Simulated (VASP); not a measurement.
# SmF3 (Pnma) in VASP: single point with BLYP+D3(BJ)

Aim: the single point of SmF3 with BLYP+D3(BJ).

Everything below comes from runs of VASP 6.6.1. Logs are shortened: lines on timing, memory, paths and dates and some standing lists are left out, and cuts for length are marked.

### 1 The cell of the first run

Symmetry: Pnma, No. 62, orthorhombic system. Conventional cell: a = 6.761 Å, b = 7.099 Å, c = 4.401 Å, α = 90.00°, β = 90.00°, γ = 90.00°. Sm (site symmetry m) has 9 F at 2.37 to 2.45 Å within 3.1 Å. Within 3.2 Å of F (site symmetry m) lie 3 Sm at 2.40 to 2.45 Å and 10 F at 2.65 to 3.11 Å. F (site symmetry 1) has 3 Sm at 2.37 to 2.40 Å and 9 F at 2.58 to 3.11 Å within 3.2 Å.

### 2 Single point, BLYP+D3(BJ), collinear spin, ferromagnetic start

File INCAR:

```
AGGAC = 1.0
AGGAX = 1.0
ALDAC = 0.0
ALDAX = 1.0
ALGO = Normal
EDIFF = 1E-6
ENCUT = 520
GGA = B5
ISIF = 2
ISMEAR = 0
ISPIN = 2
IVDW = 12
KPAR = 4
LASPH = True
LCHARG = False
LMAXMIX = 6
LORBIT = 11
LREAL = Auto
LWAVE = False
MAGMOM = 5 5 5 5 0 0 0 0 0 0 0 0 0 0 0 0
NBANDS = 92
NELM = 150
PREC = Accurate
SIGMA = 0.02
VDW_A1 = 0.4298
VDW_A2 = 4.2359
VDW_S6 = 1.0
VDW_S8 = 2.6996
```

File KPOINTS:

```
k-points
0
Gamma
  4 4 4
```

File POSCAR:

```
SmF3
1.0
    6.7605434745      0.0000000000      0.0000000000
    0.0000000000      7.0992309742      0.0000000000
    0.0000000000      0.0000000000      4.4010221528
Sm F
4 12
Direct
    0.3678698136      0.2500000000      0.0667173959
    0.1321301864      0.7500000000      0.5667173959
    0.8678698136      0.2500000000      0.4332826041
    0.6321301864      0.7500000000      0.9332826041
    0.0169847018      0.2500000000      0.9289519205
    0.4830152982      0.7500000000      0.4289519205
    0.5169847018      0.2500000000      0.5710480795
    0.9830152982      0.7500000000      0.0710480795
    0.1651791750      0.0655758255      0.3998906573
    0.3348208250      0.9344241745      0.8998906573
    0.6651791750      0.4344241745      0.1001093427
    0.8348208250      0.5655758255      0.6001093427
    0.8348208250      0.9344241745      0.6001093427
    0.6651791750      0.0655758255      0.1001093427
    0.3348208250      0.5655758255      0.8998906573
    0.1651791750      0.4344241745      0.3998906573
```

Potentials or basis: VASP PAW PBE potentials, release 64 (Sm, F).

Run with:

```console
$ cat potpaw_PBE.64/Sm/POTCAR potpaw_PBE.64/F/POTCAR > POTCAR
$ mpirun -np 4 vasp_std > vasp.out
```

OUTCAR:

```text
EDIFF = 1E-6
   ENCUT = 520
   GGA = B5
   ISIF = 2
   ISMEAR = 0
   ISPIN = 2
   IVDW = 12
   LASPH = True
   LORBIT = 11
   LREAL = Auto
   NELM = 150
   PREC = Accurate
 IVDW          = 12

 ion  position               nearest neighbor table
   1  0.368  0.250  0.067-  10 2.37  15 2.37   9 2.40  16 2.40   7 2.40  11 2.40  14 2.40   7 2.44
                             5 2.45
   2  0.132  0.750  0.567-   9 2.37  16 2.37  15 2.40  10 2.40   8 2.40  12 2.40  13 2.40   8 2.44
                             6 2.45
   3  0.868  0.250  0.433-  12 2.37  13 2.37  11 2.40  14 2.40   5 2.40   9 2.40  16 2.40   5 2.44
                             7 2.45
   4  0.632  0.750  0.933-  11 2.37  14 2.37  13 2.40  12 2.40   6 2.40  10 2.40  15 2.40   6 2.44
                             8 2.45
   5  0.017  0.250  0.929-   3 2.40   3 2.44   1 2.45
   6  0.483  0.750  0.429-   4 2.40   4 2.44   2 2.45
   7  0.517  0.250  0.571-   1 2.40   1 2.44   3 2.45
   8  0.983  0.750  0.071-   2 2.40   2 2.44   4 2.45
   9  0.165  0.066  0.400-   2 2.37   1 2.40   3 2.40
  10  0.335  0.934  0.900-   1 2.37   2 2.40   4 2.40
  11  0.665  0.434  0.100-   4 2.37   3 2.40   1 2.40
  12  0.835  0.566  0.600-   3 2.37   4 2.40   2 2.40
  13  0.835  0.934  0.600-   3 2.37   4 2.40   2 2.40
  14  0.665  0.066  0.100-   4 2.37   3 2.40   1 2.40
  15  0.335  0.566  0.900-   1 2.37   2 2.40   4 2.40
  16  0.165  0.434  0.400-   2 2.37   1 2.40   3 2.40

  LATTYP: Found a simple orthorhombic cell.
 ALAT       =     4.4010221528
 B/A-ratio  =     1.5361302988
 C/A-ratio  =     1.6130868529

  Lattice vectors:

 A1 = (   0.0000000000,   0.0000000000,   4.4010221528)
 A2 = (   6.7605434745,   0.0000000000,   0.0000000000)
 A3 = (   0.0000000000,   7.0992309742,   0.0000000000)

Analysis of symmetry for initial positions (statically):
=====================================================================
 Subroutine PRICEL returns:
 Original cell was already a primitive cell.

 Routine SETGRP: Setting up the symmetry group for a
 simple orthorhombic supercell.

 Subroutine GETGRP returns: Found  8 space group operations
 (whereof  2 operations were pure point group operations)
 out of a pool of  8 trial point group operations.

The static configuration has the point symmetry S_2 .
 The point group associated with its full space group is D_2h.

Analysis of symmetry for dynamics (positions and initial velocities):
=====================================================================
 Subroutine PRICEL returns:
 Original cell was already a primitive cell.

 Routine SETGRP: Setting up the symmetry group for a
 simple orthorhombic supercell.

 Subroutine GETGRP returns: Found  8 space group operations
 (whereof  2 operations were pure point group operations)
 out of a pool of  8 trial point group operations.

The dynamic configuration has the point symmetry S_2 .
 The point group associated with its full space group is D_2h.

Analysis of structural, dynamic, and magnetic symmetry:
=====================================================================
 Subroutine PRICEL returns:
 Original cell was already a primitive cell.

 Routine SETGRP: Setting up the symmetry group for a
 simple orthorhombic supercell.

 Subroutine GETGRP returns: Found  8 space group operations
 (whereof  2 operations were pure point group operations)
 out of a pool of  8 trial point group operations.

The overall configuration has the point symmetry S_2 .
 The point group associated with its full space group is D_2h.

 Subroutine INISYM returns: Found  8 space group operations
 (whereof  2 operations are pure point group operations),
 and found     1 'primitive' translations

----------------------------------------------------------------------------------------

                                     Primitive cell

  volume of cell :     211.2256

  direct lattice vectors                    reciprocal lattice vectors
     6.760543475  0.000000000  0.000000000     0.147917102  0.000000000  0.000000000
     0.000000000  7.099230974  0.000000000     0.000000000  0.140860327  0.000000000
[... 102 lines left out ...]
   NGXF,Y,Z  is equivalent  to a cutoff of  24.59, 25.29, 27.20 a.u.
 SYSTEM =  unknown system
   PREC   = accura    normal or accurate (medium, high low for compatibility)
   ISTART =      0    job   : 0-new  1-cont  2-samecut
   ICHARG =      2    charge: 1-file 2-atom 10-const
   ISPIN  =      2    spin polarized calculation?
   LNONCOLLINEAR =      F non collinear calculations
   LSORBIT =      F    spin-orbit coupling
   LASPH  =      T    aspherical Exc in radial PAW
   ENCUT  =  520.0 eV  38.22 Ry    6.18 a.u.  12.57 13.20  8.18*2*pi/ulx,y,z
   NELM   =    150;   NELMIN=  2; NELMDL= -5     # of ELM steps
   EDIFF  = 0.1E-05   stopping-criterion for ELM
   LREAL  =      T    real-space projection
   EDIFFG = 0.1E-04   stopping-criterion for IOM
   NSW    =      0    number of steps for IOM
   IBRION =     -1    ionic relax: 0-MD 1-quasi-New 2-CG
   NFREE  =      0    steps in history (QN), initial steepest desc. (CG)
   ISIF   =      2    stress and relaxation
   ISYM   =      2    0-nonsym 1-usesym 2-fastsym
   POTIM  = 0.5000    time-step for ionic-motion
   TEBEG  =    0.0;   TEEND  =   0.0 temperature during run
   PSTRESS=    0.0 pullay stress
   NELECT =     148.0000    total number of electrons
   NUPDOWN=      -1.0000    fix difference up-down
   EMIN   =  10.00;   EMAX   =-10.00  energy-range for DOS
   EFERMI =   0.00;   METHOD = LEGACY
   ISMEAR =     0;   SIGMA  =   0.02  broadening in eV -4-tet -1-fermi 0-gaus
   EFERMI_NEDOS =   21; number of points for ismear=-14 and -15
   IALGO  =     38    algorithm
   IMIX   =      4    mixing-type and parameters
     AMIX     =   0.40;   BMIX     =  1.00
     AMIX_MAG =   1.60;   BMIX_MAG =  1.00
  volume/ion in A,a.u.               =      13.20        89.09
  Fermi-wavevector in a.u.,A,eV,Ry     =   1.454052  2.747760 28.766349  2.114267
  Thomas-Fermi vector in A             =   2.571247
   LORBIT       =     11    0 simple, 1 ext, 2 COOP (PROOUT), +10 PAW based schemes
   GGA     = B5    functional components
   LHFCALC =     F    Hartree Fock is set to
   AEXX    =    0.0000 exact exchange contribution
   IVDW    =    12    specifies the selected vdW correction
   LEPSILON=     F    determine dielectric tensor
   LRPA    =     F    only Hartree local field effects (RPA)
 spin polarized calculation
 Gauss-broadening in eV      SIGMA  =   0.02
  energy-cutoff  :      520.00
  volume of cell :      211.23
 maximum number of plane-waves:      5712
   NGX = 25   NGY = 27   NGZ = 17

 number of electron     147.9999965 magnetization      20.0000005

 Free energy of the ion-electron system (eV)
  ---------------------------------------------------
  ext. energy  EPLUGINS =         0.00000000
  ---------------------------------------------------
  free energy    TOTEN  =      -116.75631340 eV

  energy without entropy =     -116.75631340  energy(sigma->0) =     -116.75631340

 E-fermi :   1.0531     XC(G=0): -10.1640

 val. band max:        0.9693050577   @ k =   0.0000   0.0000   0.0000
 cond. band min:       1.1482507490   @ k =   0.0000   0.0000   0.0000
 fundamental gap:      0.1789456913
 Fermi energy:         1.0531294694

 spin component 1

 k-point     1 :       0.0000    0.0000    0.0000
  band No.  band energies     occupation
      1     -37.7564      1.00000
      2     -37.7289      1.00000
      3     -37.7082      1.00000
      4     -37.7020      1.00000
      5     -21.3486      1.00000
      6     -21.2092      1.00000
[... 2125 lines left out ...]
     85       1.2274      0.00000
     86       1.2274      0.00000

 [... further k-points ...]

 spin component 2

 k-point     1 :       0.0000    0.0000    0.0000
  band No.  band energies     occupation
      1     -35.6340      1.00000
      2     -35.5954      1.00000
      3     -35.5687      1.00000
      4     -35.5610      1.00000
      5     -21.2232      1.00000
      6     -21.0974      1.00000
[... 2125 lines left out ...]
     85       4.6235      0.00000
     86       4.6235      0.00000

 [... further k-points ...]

 [bands above 86 left out]

------------------------ aborting loop because EDIFF is reached ----------------------------------------

 Edisp (eV)   -5.40637

 E8    (eV) :    -3.9501

  FORCE on cell =-STRESS in cart. coord.  units (eV):
  Direction    XX          YY          ZZ          XY          YZ          ZX
  --------------------------------------------------------------------------------------
  -------------------------------------------------------------------------------------
  Total       0.29542    -0.02804    -0.31615     0.00000     0.00000     0.00000
  in kB       2.24078    -0.21270    -2.39803     0.00000     0.00000     0.00000
  external pressure =       -0.12 kB  Pullay stress =        0.00 kB

 VOLUME and BASIS-vectors are now :
 -----------------------------------------------------------------------------
  energy-cutoff  :      520.00
  volume of cell :      211.23
      direct lattice vectors                 reciprocal lattice vectors
     6.760543475  0.000000000  0.000000000     0.147917102  0.000000000  0.000000000
     0.000000000  7.099230974  0.000000000     0.000000000  0.140860327  0.000000000
     0.000000000  0.000000000  4.401022153     0.000000000  0.000000000  0.227219942

 POSITION                                       TOTAL-FORCE (eV/Angst)
 -----------------------------------------------------------------------------------
      2.48700      1.77481      0.29362        -0.012514      0.000000     -0.008148
      0.89327      5.32442      2.49414         0.012514     -0.000000     -0.008148
      5.86727      1.77481      1.90689        -0.012514      0.000000      0.008148
      4.27354      5.32442      4.10740         0.012514     -0.000000      0.008148
      0.11483      1.77481      4.08834        -0.002448      0.000000     -0.000016
      3.26545      5.32442      1.88783         0.002448      0.000000     -0.000016
[... 8 lines left out ...]
      2.26357      4.01515      3.96044        -0.007937     -0.000408      0.006120
      1.11670      3.08408      1.75993         0.007937      0.000408      0.006120
 -----------------------------------------------------------------------------------
    total drift:                                0.000000     -0.000000     -0.000000

  FREE ENERGIE OF THE ION-ELECTRON SYSTEM (eV)
  ---------------------------------------------------
  free  energy   TOTEN  =      -122.1626813712 eV

  energy  without entropy=     -122.1626813712  energy(sigma->0) =     -122.16268137

 total charge

# of ion       s       p       d       f       tot
--------------------------------------------------
    1        2.015   5.681   0.395   5.126  13.218
    2        2.015   5.681   0.395   5.126  13.218
    3        2.015   5.681   0.395   5.126  13.218
    4        2.015   5.681   0.395   5.126  13.218
    5        1.727   4.371   0.000   0.000   6.099
    6        1.727   4.371   0.000   0.000   6.099
[... 8 lines left out ...]
   15        1.729   4.382   0.000   0.000   6.111
   16        1.729   4.382   0.000   0.000   6.111
--------------------------------------------------
tot         28.805  75.261   1.581  20.505 126.153

 magnetization (x)

# of ion       s       p       d       f       tot
--------------------------------------------------
    1       -0.019  -0.086   0.033   4.961   4.889
    2       -0.019  -0.086   0.033   4.961   4.889
    3       -0.019  -0.086   0.033   4.961   4.889
    4       -0.019  -0.086   0.033   4.961   4.889
    5       -0.000  -0.012   0.000   0.000  -0.012
    6       -0.000  -0.012   0.000   0.000  -0.012
[... 8 lines left out ...]
   15       -0.000  -0.017   0.000   0.000  -0.018
   16       -0.000  -0.017   0.000   0.000  -0.018
--------------------------------------------------
tot         -0.079  -0.530   0.131  19.843  19.365
```

Wall time 24 min (4 MPI ranks of AMD EPYC 7R13 (Zen 3), shared host); peak memory 0.82 GiB.

Results:

```yaml
Free_energy: -122.1627 eV
Pressure: 0.0 GPa
Largest_force: 0.015 eV/Å
Band_gap_on_the_k_mesh: 0.18 eV
Net_moment: 20.00 μB per cell
Site_moments: Sm +4.89; F -0.01, -0.02 (each value once) μB
Valence_electrons_inside_the_program's_atomic_spheres: Sm 13.22; F 6.10, 6.11 (each value once)
Dispersion_energy_per_atom: -0.338 eV
```

Forces on the atoms (eV/Å):
```
Sm  -0.013  0.000 -0.008
Sm   0.013  0.000 -0.008
Sm  -0.013  0.000  0.008
Sm   0.013  0.000  0.008
F   -0.002  0.000  0.000
F    0.002  0.000  0.000
F   -0.002  0.000  0.000
F    0.002  0.000  0.000
F    0.008  0.000  0.006
F   -0.008  0.000  0.006
F    0.008  0.000 -0.006
F   -0.008  0.000 -0.006
F   -0.008  0.000 -0.006
F    0.008  0.000 -0.006
F   -0.008  0.000  0.006
F    0.008  0.000  0.006
```

Stress tensor (GPa, compression positive):
```
 0.22  0.00  0.00
 0.00 -0.02  0.00
 0.00  0.00 -0.24
```

Caveat: the magnetic or orbital state may not be the lowest; the PAW data sets were made with another functional, which shifts forces and pressure a little; spin-orbit coupling is left out, which moves the levels of the heavy elements; semilocal functionals describe open f shells poorly, which spoils levels, moments and volumes.
